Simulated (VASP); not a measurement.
# La3In (P1) in VASP: notebook

One crystal, La3In, is run at these levels: PBEsol; tasks: single point.

Everything below comes from runs of VASP 6.6.1. Logs are shortened: lines on timing, memory, paths and dates and some standing lists are left out, and cuts for length are marked.

## Step 1: The structure

The typed cell holds 4 atoms: a = 5.131 Å, b = 5.049 Å, c = 5.060 Å, α = 88.23°, β = 90.50°, γ = 90.73°.

## Step 2: Single point, PBEsol

Input file INCAR:

```
SYSTEM = La3In
PREC = Accurate ; ENCUT = 520
EDIFF = 1E-6 ; ISMEAR = -1
SIGMA = 0.15 ; LREAL = .False.
LASPH = .True. ; NELM = 80
ALGO = Normal ; ISIF = 2
LWAVE = .False. ; LCHARG = .True.
GGA = PS ; LELF = .True.
LVHAR = .True. ; NBANDS = 31
```

Input file KPOINTS:

```
Automatic mesh
0
Gamma
  3 3 3
  0 0 0
```

Input file POSCAR:

```
La3In
1.0
    5.1311195166     -0.0323958263     -0.0218534557
   -0.0323958263      5.0483379476      0.0778398328
   -0.0218534557      0.0778398328      5.0589601846
La In
3 1
Direct
    0.0100500000      0.5331400000      0.5175400000
    0.5018900000      0.9971600000      0.4810300000
    0.5227700000      0.5214200000      0.9688300000
    0.0062000000      0.0023400000      0.0235400000
```

Potentials or basis: VASP PAW PBE potentials, release 64 (La, In_d).

On the command line:

```bash
> cat potpaw_PBE.64/La/POTCAR potpaw_PBE.64/In_d/POTCAR > POTCAR
> mpirun -np 1 vasp_std > vasp.out
```

OUTCAR:

```text
SYSTEM = La3In
   PREC = Accurate
   ENCUT = 520
   EDIFF = 1E-6
   ISMEAR = -1
   LREAL = .False.
   LASPH = .True.
   NELM = 80
   ISIF = 2
   GGA = PS

 ion  position               nearest neighbor table
   1  0.010  0.533  0.518-   4 3.39   3 3.40   2 3.42   3 3.47   2 3.53   4 3.54   4 3.65   4 3.72

   2  0.502  0.997  0.481-   3 3.39   1 3.42   4 3.42   4 3.49   1 3.53   3 3.59   3 3.65   3 3.67
                             4 3.76   4 3.76
   3  0.523  0.521  0.969-   2 3.39   1 3.40   4 3.46   1 3.47   2 3.59   4 3.63   4 3.64   2 3.65
                             2 3.67   4 3.71
   4  0.006  0.002  0.024-   1 3.39   2 3.42   3 3.46   2 3.49   1 3.54   3 3.63   3 3.64   1 3.65
                             3 3.71   1 3.72   2 3.76   2 3.76

  LATTYP: Found a triclinic cell.
 ALAT       =     5.0596061865
 B/A-ratio  =     1.3907937788
 C/A-ratio  =     3.0569443952
 COS(alpha) =     0.0009860229
 COS(beta)  =     0.6772509558
 COS(gamma) =     0.6968965923

  Lattice vectors:

 A1 = (   0.0218534557,  -0.0778398328,  -5.0589601846)
 A2 = (  -0.0105423706,   4.9704981148,  -4.9811203518)
 A3 = (   5.2396180806, -10.2847513871, -10.2954534905)

Analysis of symmetry for initial positions (statically):
=====================================================================
 Subroutine PRICEL returns:
 Original cell was already a primitive cell.

 Routine SETGRP: Setting up the symmetry group for a
 triclinic supercell.

 Subroutine GETGRP returns: Found  1 space group operations
 (whereof  1 operations were pure point group operations)
 out of a pool of  2 trial point group operations.

The static configuration has the point symmetry C_1 .

Analysis of symmetry for dynamics (positions and initial velocities):
=====================================================================
 Subroutine PRICEL returns:
 Original cell was already a primitive cell.

 Routine SETGRP: Setting up the symmetry group for a
 triclinic supercell.

 Subroutine GETGRP returns: Found  1 space group operations
 (whereof  1 operations were pure point group operations)
 out of a pool of  2 trial point group operations.

The dynamic configuration has the point symmetry C_1 .

 Subroutine INISYM returns: Found  1 space group operations
 (whereof  1 operations are pure point group operations),
 and found     1 'primitive' translations

----------------------------------------------------------------------------------------

                                     Primitive cell

  volume of cell :     131.0067

  direct lattice vectors                    reciprocal lattice vectors
     5.131119517 -0.032395826 -0.021853456     0.194900564  0.001238014  0.000822873
    -0.032395826  5.048337948  0.077839833     0.001238014  0.198139865 -0.003043337
    -0.021853456  0.077839833  5.058960185     0.000822873 -0.003043337  0.197719460

  length of vectors
     5.131268319  5.049041945  5.059606186     0.194906233  0.198167103  0.197744592

  position of ions in fractional coordinates (direct lattice)
     0.010050000  0.533140000  0.517540000
     0.501890000  0.997160000  0.481030000
     0.522770000  0.521420000  0.968830000
     0.006200000  0.002340000  0.023540000

  ion indices of the primitive-cell ions
   primitive index   ion index
                 1           1
                 2           2
                 3           3
                 4           4

----------------------------------------------------------------------------------------

 KPOINTS: Automatic mesh

Automatic generation of k-mesh.
 Grid dimensions read from file:
 generate k-points for:    3    3    3

 Generating k-lattice:

  Cartesian coordinates                     Fractional coordinates (reciprocal lattice)
     0.064966855  0.000412671  0.000274291     0.333333333 -0.000000000  0.000000000
     0.000412671  0.066046622 -0.001014446    -0.000000000  0.333333333  0.000000000
     0.000274291 -0.001014446  0.065906487     0.000000000  0.000000000  0.333333333

  Length of vectors
     0.064968744  0.066055701  0.065914864

  Shift w.r.t. Gamma in fractional coordinates (k-lattice)
     0.000000000  0.000000000  0.000000000

 Subroutine IBZKPT returns following result:
 ===========================================

 Found     14 irreducible k-points:

 Following reciprocal coordinates:
            Coordinates               Weight
  0.000000  0.000000  0.000000      1.000000
  0.333333 -0.000000  0.000000      2.000000
 -0.000000  0.333333 -0.000000      2.000000
  0.333333  0.333333 -0.000000      2.000000
 -0.333333  0.333333 -0.000000      2.000000
 -0.000000 -0.000000  0.333333      2.000000
  0.333333 -0.000000  0.333333      2.000000
 -0.333333  0.000000  0.333333      2.000000
 -0.000000  0.333333  0.333333      2.000000
  0.333333  0.333333  0.333333      2.000000
 -0.333333  0.333333  0.333333      2.000000
  0.000000 -0.333333  0.333333      2.000000
  0.333333 -0.333333  0.333333      2.000000
 -0.333333 -0.333333  0.333333      2.000000
   k-points           NKPTS =     14   k-points in BZ     NKDIM =     14   number of bands    NBANDS=     31
   number of dos      NEDOS =    301   number of ions     NIONS =      4
   total plane-waves  NPLWV =  64000
   dimension x,y,z NGX =    40 NGY =   40 NGZ =   40
   dimension x,y,z NGXF=    80 NGYF=   80 NGZF=   80
   ions per type =               3   1
   NGX,Y,Z   is equivalent  to a cutoff of  12.96, 13.17, 13.14 a.u.
   NGXF,Y,Z  is equivalent  to a cutoff of  25.92, 26.34, 26.29 a.u.
 SYSTEM =  La3In
   PREC   = accura    normal or accurate (medium, high low for compatibility)
   ISTART =      0    job   : 0-new  1-cont  2-samecut
   ICHARG =      2    charge: 1-file 2-atom 10-const
   ISPIN  =      1    spin polarized calculation?
   LNONCOLLINEAR =      F non collinear calculations
   LSORBIT =      F    spin-orbit coupling
   LASPH  =      T    aspherical Exc in radial PAW
   ENCUT  =  520.0 eV  38.22 Ry    6.18 a.u.   9.54  9.39  9.41*2*pi/ulx,y,z
   NELM   =     80;   NELMIN=  2; NELMDL= -5     # of ELM steps
   EDIFF  = 0.1E-05   stopping-criterion for ELM
   LREAL  =      F    real-space projection
   EDIFFG = 0.1E-04   stopping-criterion for IOM
   NSW    =      0    number of steps for IOM
   IBRION =     -1    ionic relax: 0-MD 1-quasi-New 2-CG
   NFREE  =      0    steps in history (QN), initial steepest desc. (CG)
   ISIF   =      2    stress and relaxation
   ISYM   =      2    0-nonsym 1-usesym 2-fastsym
   POTIM  = 0.5000    time-step for ionic-motion
   TEBEG  =    0.0;   TEEND  =   0.0 temperature during run
   PSTRESS=    0.0 pullay stress
   NELECT =      46.0000    total number of electrons
   NUPDOWN=      -1.0000    fix difference up-down
   EMIN   =  10.00;   EMAX   =-10.00  energy-range for DOS
   EFERMI =   0.00;   METHOD = LEGACY
   ISMEAR =    -1;   SIGMA  =   0.15  broadening in eV -4-tet -1-fermi 0-gaus
   EFERMI_NEDOS =   21; number of points for ismear=-14 and -15
   IALGO  =     38    algorithm
   IMIX   =      4    mixing-type and parameters
     AMIX     =   0.40;   BMIX     =  1.00
     AMIX_MAG =   1.60;   BMIX_MAG =  1.00
  volume/ion in A,a.u.               =      32.75       221.02
  Fermi-wavevector in a.u.,A,eV,Ry     =   1.154949  2.182538 18.148919  1.333908
  Thomas-Fermi vector in A             =   2.291582
   LORBIT       =      0    0 simple, 1 ext, 2 COOP (PROOUT), +10 PAW based schemes
   GGA     = PS    functional components
   LHFCALC =     F    Hartree Fock is set to
   AEXX    =    0.0000 exact exchange contribution
   IVDW    =     0    specifies the selected vdW correction
   LEPSILON=     F    determine dielectric tensor
   LRPA    =     F    only Hartree local field effects (RPA)
 non-spin polarized calculation
  energy-cutoff  :      520.00
  volume of cell :      131.01
 maximum number of plane-waves:      3551
 NGX is ok and might be reduce to    40
   NGX = 19   NGY = 19   NGZ = 19

 number of electron      46.0000007 magnetization

 Free energy of the ion-electron system (eV)
  ---------------------------------------------------
  ext. energy  EPLUGINS =         0.00000000
  ---------------------------------------------------
  free energy    TOTEN  =       -20.31870305 eV

  energy without entropy =      -19.90809691  energy(sigma->0) =      -20.11339998

 E-fermi :   8.0460     XC(G=0): -10.0152

 val. band max:        8.0339291221   @ k =  -0.3333   0.0000   0.3333
 cond. band min:       8.0527147159   @ k =   0.3333   0.3333   0.3333
 fundamental gap:      0.0187855938
 Fermi energy:         8.0459894716

 k-point     1 :       0.0000    0.0000    0.0000
  band No.  band energies     occupation
      1     -24.8461      2.00000
      2     -24.5064      2.00000
      3     -24.5015      2.00000
      4      -9.1600      2.00000
      5      -9.1259      2.00000
      6      -8.9893      2.00000
[... 23 lines left out ...]
     30       9.9132      0.00001
     31       9.9690      0.00001

 k-point     2 :       0.3333   -0.0000    0.0000
  band No.  band energies     occupation
      1     -24.7776      2.00000
      2     -24.5806      2.00000
      3     -24.4980      2.00000
      4      -9.0882      2.00000
      5      -8.8699      2.00000
      6      -8.8259      2.00000
[... 23 lines left out ...]
     30       9.7816      0.00002
     31       9.8311      0.00001

 k-point     3 :      -0.0000    0.3333   -0.0000
  band No.  band energies     occupation
      1     -24.7871      2.00000
      2     -24.5637      2.00000
      3     -24.5043      2.00000
      4      -9.0104      2.00000
      5      -8.9449      2.00000
      6      -8.7959      2.00000
[... 23 lines left out ...]
     30       9.8240      0.00001
     31       9.8698      0.00001

 k-point     4 :       0.3333    0.3333   -0.0000
  band No.  band energies     occupation
      1     -24.7231      2.00000
      2     -24.5923      2.00000
      3     -24.5402      2.00000
      4      -9.0722      2.00000
      5      -8.8431      2.00000
      6      -8.7465      2.00000
[... 295 lines left out ...]
     30       9.7695      0.00002
     31       9.8408      0.00001

 k-point    13 :       0.3333   -0.3333    0.3333
  band No.  band energies     occupation
      1     -24.6856      2.00000
      2     -24.5954      2.00000
      3     -24.5716      2.00000
      4      -9.3485      2.00000
      5      -8.8748      2.00000
      6      -8.8377      2.00000
[... 23 lines left out ...]
     30       9.7756      0.00002
     31       9.8575      0.00001

 k-point    14 :      -0.3333   -0.3333    0.3333
  band No.  band energies     occupation
      1     -24.6827      2.00000
      2     -24.5984      2.00000
      3     -24.5716      2.00000
      4      -9.3231      2.00000
      5      -8.8867      2.00000
      6      -8.8522      2.00000
[... 23 lines left out ...]
     30       9.7512      0.00002
     31       9.8390      0.00001

------------------------ aborting loop because EDIFF is reached ----------------------------------------

  FORCE on cell =-STRESS in cart. coord.  units (eV):
  Direction    XX          YY          ZZ          XY          YZ          ZX
  --------------------------------------------------------------------------------------
  -------------------------------------------------------------------------------------
  Total       -1.6942453     -1.4972743     -1.3991526      0.3009205     -0.6965240      0.2270369
  in kB      -20.7201709    -18.3112683    -17.1112653      3.6801782     -8.5183042      2.7766015
  external PRESSURE =     -18.7142348 kB  Pullay stress =       0.0000000 kB

 VOLUME and BASIS-vectors are now :
 -----------------------------------------------------------------------------
  energy-cutoff  :      520.00
  volume of cell :      131.01
      direct lattice vectors                 reciprocal lattice vectors
     5.131119517 -0.032395826 -0.021853456     0.194900564  0.001238014  0.000822873
    -0.032395826  5.048337948  0.077839833     0.001238014  0.198139865 -0.003043337
    -0.021853456  0.077839833  5.058960185     0.000822873 -0.003043337  0.197719460

 POSITION                                       TOTAL-FORCE (eV/Angst)
 -----------------------------------------------------------------------------------
      0.02299      2.73143      2.65949         0.005774     -0.408810     -0.182421
      2.53244      5.05518      2.50016         0.086136      0.428609      0.055513
      2.64433      2.69078      4.93044        -0.139662     -0.254894      0.491410
      0.03122      0.01344      0.11913         0.047752      0.235095     -0.364502
 -----------------------------------------------------------------------------------
    total drift:                                0.000327     -0.000209      0.000219

  FREE ENERGIE OF THE ION-ELECTRON SYSTEM (eV)
  ---------------------------------------------------
  free  energy   TOTEN  =       -20.3187030491 eV

  energy  without entropy=      -19.9080969050  energy(sigma->0) =      -20.11339998
```

Run time: 1.7 min. Hardware: 1 thread of Intel Xeon 6975P-C, shared host; peak memory 0.28 GiB.

What came out:

```yaml
Free_energy: -20.3187 eV
Pressure: -1.9 GPa
Largest_force: 0.571 eV/Å
Band_gap_on_the_k_mesh: none (metal or under the smearing width)
```

Forces in eV/Å, atoms in the order of the input:
```
La   0.006 -0.409 -0.182
La   0.086  0.429  0.056
La  -0.140 -0.255  0.491
In   0.048  0.235 -0.365
```

Stress tensor (GPa, compression positive):
```
-2.07  0.37  0.28
 0.37 -1.83 -0.85
 0.28 -0.85 -1.71
```

Caveat: the k mesh is coarse (spacing up to 0.42 Å⁻¹), so the values aren't converged; the PAW data sets were made with another functional, which shifts forces and pressure a little. Spin-orbit coupling is left out, which matters for the levels of La.

(Part 1 of 2 ends here.)
